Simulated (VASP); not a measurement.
# MnAs with PBE + D3(BJ) + U: from relaxation to properties, part 6 of 7

What structure and properties does PBE + D3(BJ) + U give MnAs, and how near are they to the measured ones? The start is a cell from a database of measured crystal structures.

VASP 6.6.1; PBE with D3(BJ), DFT+U (Mn d 3 eV), spin-polarised from a ferromagnetic start; plane waves and PAW (Mn_pv, As).

Still holding for the runs below: The magnetic state follows from one typed start and may not be the lowest. Spin-orbit coupling is off here; it would split degenerate levels. A U on the itinerant d states of such a compound is hard to justify; it moves the bands at the Fermi level and favours large moments.

So far, moment of the cell, from the last line of the log (μB): step 2 (relaxing cell and atoms (PBE + D3(BJ) + U)) 7.99; step 3 (second relaxation) 7.99; step 6 (density of states (PBE + D3(BJ) + U)) 7.98. The relaxed cell has a = 3.762, c = 5.971 Å (conventional setting).

The database entry behind the starting cell differs from later determinations by our own check (0.1 to 0.3 % short, probably kX units), so it need not match the best structure at ambient conditions.

## Step 7: Optical spectrum (PBE + D3(BJ) + U)

LOPTICS sums transitions from filled to empty bands. NBANDS is raised for it.

Input file INCAR:

```
SYSTEM = MnAs
PREC = Accurate
ENCUT = 400
EDIFF = 1E-06
NELM = 100
ISMEAR = 0
SIGMA = 0.05
LREAL = .FALSE.
ALGO = Normal
GGA = PE
IVDW = 12
NBANDS = 50
ISPIN = 2
MAGMOM = 4.131 4.131 -0.197 -0.197
LDAU = .TRUE.
LDAUTYPE = 2
LDAUL = 2 -1
LDAUU = 3 0
LDAUJ = 0 0
LDAUPRINT = 1
LASPH = .TRUE.
LMAXMIX = 4
LORBIT = 11
LWAVE = .FALSE.
LCHARG = .FALSE.
KPAR = 4
LOPTICS = .TRUE.
NEDOS = 1500
CSHIFT = 0.1
```

Input file POSCAR:

```
MnAs
1.0
    3.7619062128      0.0000000000      0.0000000000
   -1.8809531064      3.2579063469      0.0000000000
    0.0000000000      0.0000000000      5.9710216440
Mn As
2 2
Direct
    0.0000000000      0.0000000000      0.0000000000
    0.0000000000      0.0000000000      0.5000000000
    0.3333333333      0.6666666667      0.2500000000
    0.6666666667      0.3333333333      0.7500000000
```

Input file KPOINTS:

```
Automatic mesh
0
Gamma
9 9 5
0 0 0
```

Potentials, in the order of the species: Mn_pv and As (PBE family, release 64).

Started as:

```console
$ mpirun -np 4 vasp_std
```

The log of the run:

```text
[... set-up lines as in an earlier step ...]
 entering main loop
       N       E                     dE             d eps       ncg     rms          rms(c)
DAV:   1     0.324854992538E+03    0.32485E+03   -0.14295E+04  7496   0.624E+02
DAV:   2    -0.212772983672E+01   -0.32698E+03   -0.30288E+03  7336   0.222E+02
DAV:   3    -0.255200620779E+02   -0.23392E+02   -0.22804E+02  8300   0.668E+01
DAV:   4    -0.258265142078E+02   -0.30645E+00   -0.30597E+00  8200   0.768E+00
DAV:   5    -0.258291300413E+02   -0.26158E-02   -0.26156E-02  8246   0.704E-01    0.151E+01
DAV:   6    -0.256177591645E+02    0.21137E+00   -0.78304E+00  8110   0.291E+01    0.192E+01
DAV:   7    -0.248680591997E+02    0.74970E+00   -0.20862E+00  8072   0.127E+01    0.733E+00
DAV:   8    -0.249122453726E+02   -0.44186E-01   -0.14846E-01  8348   0.233E+00    0.406E+00
DAV:   9    -0.248966746452E+02    0.15571E-01   -0.49876E-02  7716   0.123E+00    0.119E+00
DAV:  10    -0.249110414956E+02   -0.14367E-01   -0.16806E-02  7528   0.906E-01    0.276E-01
DAV:  11    -0.249119261174E+02   -0.88462E-03   -0.12982E-03  8020   0.195E-01    0.142E-01
DAV:  12    -0.249120105357E+02   -0.84418E-04   -0.98441E-05  8312   0.659E-02    0.578E-02
DAV:  13    -0.249120471861E+02   -0.36650E-04   -0.52112E-05  7876   0.331E-02    0.258E-02
DAV:  14    -0.249120522520E+02   -0.50660E-05   -0.58243E-06  8146   0.123E-02    0.134E-02
DAV:  15    -0.249120511437E+02    0.11083E-05   -0.18319E-06  7308   0.787E-03    0.802E-03
DAV:  16    -0.249120520607E+02   -0.91701E-06   -0.99178E-07  5808   0.619E-03
   1 F= -.26285001E+02 E0= -.26284238E+02  d E =-.152578E-02  mag=     7.9383
 optical routines
 imaginary and real dielectric function
 recalculating local potential from charge density
 direction            1
 direction            2
 direction            3
```

Elapsed: 53 s, on 4 MPI ranks of Intel Xeon Platinum 8259CL at 2.50GHz (Skylake/Cascade Lake), shared host; peak memory 1.7 GiB.

OUTCAR, selected parts (step 7):

```text
   k-points           NKPTS =     36   k-points in BZ     NKDIM =     36   number of bands    NBANDS=     50

   NELECT =      36.0000    total number of electrons

atom =   1  type =  1  l = 2

 onsite density matrix

spin component  1

  0.9047  0.0000  0.0000  0.0210 -0.0000
  0.0000  0.8866 -0.0000  0.0000  0.0210
  0.0000 -0.0000  0.9183  0.0000 -0.0000
  0.0210  0.0000  0.0000  0.8866  0.0000
 -0.0000  0.0210 -0.0000  0.0000  0.9047

spin component  2

  0.0762 -0.0000  0.0000 -0.0627 -0.0000
 -0.0000  0.1190  0.0000 -0.0000 -0.0627
  0.0000  0.0000  0.0565  0.0000 -0.0000
 -0.0627 -0.0000  0.0000  0.1190  0.0000
 -0.0000 -0.0627 -0.0000  0.0000  0.0762

 occupancies and eigenvectors

  o =  0.0314  v =  0.0000  0.0000  0.0000  0.0000  0.0000 -0.0001 -0.5818 -0.0000 -0.0001 -0.8133      0.0000  0.0000  0.0000  0.0000  0.0000  0.0000  0.0000  0.0000  0.0000  0.0000
  o =  0.0314  v =  0.0000  0.0000  0.0000  0.0000  0.0000  0.8133 -0.0001 -0.0000  0.5818 -0.0001      0.0000  0.0000  0.0000  0.0000  0.0000  0.0000  0.0000  0.0000  0.0000  0.0000
  o =  0.0565  v =  0.0000  0.0000  0.0000  0.0000  0.0000  0.0000 -0.0000  1.0000  0.0000 -0.0000      0.0000  0.0000  0.0000  0.0000  0.0000  0.0000  0.0000  0.0000  0.0000  0.0000
  o =  0.1639  v =  0.0000  0.0000  0.0000  0.0000  0.0000 -0.0000  0.8133  0.0000  0.0000 -0.5818      0.0000  0.0000  0.0000  0.0000  0.0000  0.0000  0.0000  0.0000  0.0000  0.0000
  o =  0.1639  v =  0.0000  0.0000  0.0000  0.0000  0.0000 -0.5818 -0.0000 -0.0000  0.8133  0.0000      0.0000  0.0000  0.0000  0.0000  0.0000  0.0000  0.0000  0.0000  0.0000  0.0000
  o =  0.8728  v =  0.0000  0.8358 -0.0000 -0.0000 -0.5490  0.0000  0.0000  0.0000  0.0000  0.0000      0.0000  0.0000  0.0000  0.0000  0.0000  0.0000  0.0000  0.0000  0.0000  0.0000
  o =  0.8728  v =  0.5490 -0.0000  0.0000 -0.8358  0.0000  0.0000  0.0000  0.0000  0.0000  0.0000      0.0000  0.0000  0.0000  0.0000  0.0000  0.0000  0.0000  0.0000  0.0000  0.0000
  o =  0.9183  v =  0.0000 -0.0000 -1.0000  0.0000 -0.0000  0.0000  0.0000  0.0000  0.0000  0.0000      0.0000  0.0000  0.0000  0.0000  0.0000  0.0000  0.0000  0.0000  0.0000  0.0000
  o =  0.9185  v = -0.0000  0.5490 -0.0000 -0.0000  0.8358  0.0000  0.0000  0.0000  0.0000  0.0000      0.0000  0.0000  0.0000  0.0000  0.0000  0.0000  0.0000  0.0000  0.0000  0.0000
  o =  0.9185  v =  0.8358  0.0000 -0.0000  0.5490  0.0000  0.0000  0.0000  0.0000  0.0000  0.0000      0.0000  0.0000  0.0000  0.0000  0.0000  0.0000  0.0000  0.0000  0.0000  0.0000

atom =   2  type =  1  l = 2

 onsite density matrix

spin component  1

  0.9047 -0.0000  0.0000 -0.0210  0.0000
 -0.0000  0.8866  0.0000 -0.0000 -0.0210
  0.0000  0.0000  0.9183  0.0000 -0.0000
 -0.0210 -0.0000  0.0000  0.8866 -0.0000
  0.0000 -0.0210 -0.0000 -0.0000  0.9047

spin component  2

  0.0762  0.0000  0.0000  0.0627 -0.0000
  0.0000  0.1190 -0.0000 -0.0000  0.0627
  0.0000 -0.0000  0.0565 -0.0000 -0.0000
  0.0627 -0.0000 -0.0000  0.1190  0.0000
 -0.0000  0.0627 -0.0000  0.0000  0.0762

 occupancies and eigenvectors

  o =  0.0314  v =  0.0000  0.0000  0.0000  0.0000  0.0000 -0.0001  0.5818 -0.0000  0.0001 -0.8133      0.0000  0.0000  0.0000  0.0000  0.0000  0.0000  0.0000  0.0000  0.0000  0.0000
  o =  0.0314  v =  0.0000  0.0000  0.0000  0.0000  0.0000 -0.8133 -0.0001  0.0000  0.5818  0.0001      0.0000  0.0000  0.0000  0.0000  0.0000  0.0000  0.0000  0.0000  0.0000  0.0000
  o =  0.0565  v =  0.0000  0.0000  0.0000  0.0000  0.0000  0.0000  0.0000  1.0000 -0.0000 -0.0000      0.0000  0.0000  0.0000  0.0000  0.0000  0.0000  0.0000  0.0000  0.0000  0.0000
  o =  0.1639  v =  0.0000  0.0000  0.0000  0.0000  0.0000  0.0000  0.8133 -0.0000  0.0000  0.5818      0.0000  0.0000  0.0000  0.0000  0.0000  0.0000  0.0000  0.0000  0.0000  0.0000
  o =  0.1639  v =  0.0000  0.0000  0.0000  0.0000  0.0000 -0.5818  0.0000 -0.0000 -0.8133  0.0000      0.0000  0.0000  0.0000  0.0000  0.0000  0.0000  0.0000  0.0000  0.0000  0.0000
  o =  0.8728  v =  0.0000 -0.8358 -0.0000 -0.0000 -0.5490  0.0000  0.0000  0.0000  0.0000  0.0000      0.0000  0.0000  0.0000  0.0000  0.0000  0.0000  0.0000  0.0000  0.0000  0.0000
  o =  0.8728  v =  0.5490  0.0000 -0.0000  0.8358 -0.0000  0.0000  0.0000  0.0000  0.0000  0.0000      0.0000  0.0000  0.0000  0.0000  0.0000  0.0000  0.0000  0.0000  0.0000  0.0000
  o =  0.9183  v =  0.0000  0.0000 -1.0000 -0.0000 -0.0000  0.0000  0.0000  0.0000  0.0000  0.0000      0.0000  0.0000  0.0000  0.0000  0.0000  0.0000  0.0000  0.0000  0.0000  0.0000
  o =  0.9185  v =  0.0000 -0.5490 -0.0000  0.0000  0.8358  0.0000  0.0000  0.0000  0.0000  0.0000      0.0000  0.0000  0.0000  0.0000  0.0000  0.0000  0.0000  0.0000  0.0000  0.0000
  o =  0.9185  v = -0.8358  0.0000 -0.0000  0.5490 -0.0000  0.0000  0.0000  0.0000  0.0000  0.0000      0.0000  0.0000  0.0000  0.0000  0.0000  0.0000  0.0000  0.0000  0.0000  0.0000

 E-fermi :   6.3139

 spin component 1
 k-point     1 :       0.0000    0.0000    0.0000
  band No.  band energies     occupation
    ...
     15       1.8421      1.00000
     16       1.8421      1.00000
     17       2.4209      1.00000
     18       2.4209      1.00000
     19       3.5200      1.00000
     20       6.8475      0.00000
     21       6.8475      0.00000
     22       7.3906      0.00000
     23       8.2978      0.00000
     24       8.2978      0.00000
    ...

 k-point     2 :       0.1111   -0.0000    0.0000
  band No.  band energies     occupation
    ...
     16       1.8828      1.00000
     17       2.3739      1.00000
     18       2.4170      1.00000
     19       3.5103      1.00000
     20       5.7361      1.00000
     21       6.4794      0.00000
     22       7.3565      0.00000
     23       7.5047      0.00000
     24       8.3474      0.00000
     25      10.7944      0.00000
    ...

 Edisp (eV)   -1.37295

  Total       0.08829     0.08829    -0.50070    -0.00000    -0.00000    -0.00000
  in kB       1.93308     1.93308   -10.96202    -0.00000    -0.00000    -0.00000
  external pressure =       -2.37 kB  Pullay stress =        0.00 kB

 POSITION                                       TOTAL-FORCE (eV/Angst)
 -----------------------------------------------------------------------------------
      0.00000      0.00000      0.00000         0.000000      0.000000     -0.000000
      0.00000      0.00000      2.98551        -0.000000      0.000000     -0.000000
     -0.00000      2.17194      1.49276         0.000000     -0.000000      0.000000
      1.88095      1.08597      4.47827        -0.000000      0.000000     -0.000000
 -----------------------------------------------------------------------------------
    total drift:                               -0.000000      0.000000     -0.000000

  FREE ENERGIE OF THE ION-ELECTRON SYSTEM (eV)
  ---------------------------------------------------
  free  energy   TOTEN  =       -26.2850007203 eV

  energy  without entropy=      -26.2834749382  energy(sigma->0) =      -26.28423783

 plasma frequency squared (from intraband transitions) (eV^2)
  --------------------------------------------------------------------------------------
      10.255       0.000       0.000
       0.000      10.255       0.000
      -0.000       0.000      23.698

 magnetization (x)
# of ion       s       p       d       tot
------------------------------------------
    1        0.047   0.032   4.046   4.125
    2        0.047   0.032   4.046   4.125
    3        0.020  -0.235   0.009  -0.207
    4        0.020  -0.235   0.009  -0.207
--------------------------------------------------
tot          0.134  -0.406   8.109   7.836

[... 8 parts as in an earlier step ...]

[... 13 further parts left out ...]
```

These are independent-particle spectra without excitons or local fields, and fine structure depends on the mesh and on CSHIFT. The intraband (Drude) part is not in this spectrum.

Numbers from this step:

```yaml
scf_cycles: 16
bands: 50
free_energy_toten: -26.29 eV
energy_at_zero_smearing: -26.28 eV
fermi_energy: 6.314 eV
pressure: -0.2365 GPa
moment_of_the_cell_from_the_last_line_of_the_log: 7.938 μB
```

The imaginary dielectric function has structure finer than the step of the table below, so its rows give means over 1 eV, whole bins alone (the curve runs from 0 to 25.0 eV). Peaks (eV: height): xx 0.8: 25.9, 1.6: 21.3; zz 0.8: 89.6.

The imaginary dielectric function by photon energy; means over each step:

| photon energy (eV) | xx | zz |
| --- | --- | --- |
| 1 | 19.4 | 41.1 |
| 2 | 14.0 | 12.4 |
| 3 | 9.36 | 12.3 |
| 4 | 7.76 | 8.39 |
| 5 | 8.58 | 7.63 |
| 6 | 7.71 | 6.41 |
| 7 | 4.58 | 3.94 |
| 8 | 3.56 | 3.81 |
| 9 | 3.23 | 2.54 |
| 10 | 2.55 | 2.68 |
| 11 | 1.80 | 1.96 |
| 12 | 1.44 | 1.52 |
| 13 | 1.14 | 1.14 |
| 14 | 0.754 | 0.872 |
| 15 | 0.588 | 0.658 |
| 16 | 0.465 | 0.515 |
| 17 | 0.397 | 0.403 |
| 18 | 0.348 | 0.372 |
| 19 | 0.318 | 0.291 |
| 20 | 0.293 | 0.259 |
| 21 | 0.271 | 0.262 |
| 22 | 0.234 | 0.241 |
| 23 | 0.212 | 0.182 |
| 24 | 0.203 | 0.206 |

Table of real dielectric function by photon energy:

| photon energy (eV) | xx | zz |
| --- | --- | --- |
| 0 | 35.2 | 56.7 |
| 1 | 16.0 | -13.2 |
| 2 | 3.87 | 2.09 |
| 3 | 2.41 | 1.91 |
| 4 | 2.66 | 0.646 |
| 5 | 0.850 | -0.863 |
| 6 | -2.33 | -2.77 |
| 7 | -0.534 | 0.594 |
| 8 | -1.73 | -1.42 |
| 9 | -0.919 | -0.863 |
| 10 | -1.70 | -1.40 |
| 11 | -1.29 | -1.24 |
| 12 | -1.01 | -0.919 |
| 13 | -0.809 | -0.882 |
| 14 | -0.577 | -0.618 |
| 15 | -0.348 | -0.456 |
| 16 | -0.190 | -0.272 |
| 17 | 0.0299 | -0.0897 |
| 18 | 0.105 | 0.0134 |
| 19 | 0.177 | 0.123 |
| 20 | 0.277 | 0.237 |
| 21 | 0.338 | 0.326 |
| 22 | 0.392 | 0.364 |
| 23 | 0.423 | 0.420 |
| 24 | 0.462 | 0.451 |

(Continued in part 7 of 7.)

[Lines on the potential files, build, host, timing and source positions are cut from VASP's logs without a mark.]

[Logs are printed without paths, hosts, clocks, repeated set-up lines and the standing remarks that a program may print on its own settings, such as how far it seeks lower states.]

[Hosts, paths, dates, database ids (printed as entryN), source tags and the programs' standing remarks are cut or masked in the printed files.]

[A measured line is paired with the nearest computed mode of its activity, which favours agreement.]

[In band tables of VASP the shares of atoms and orbitals are scaled to a sum of 1 inside the atoms' spheres.]
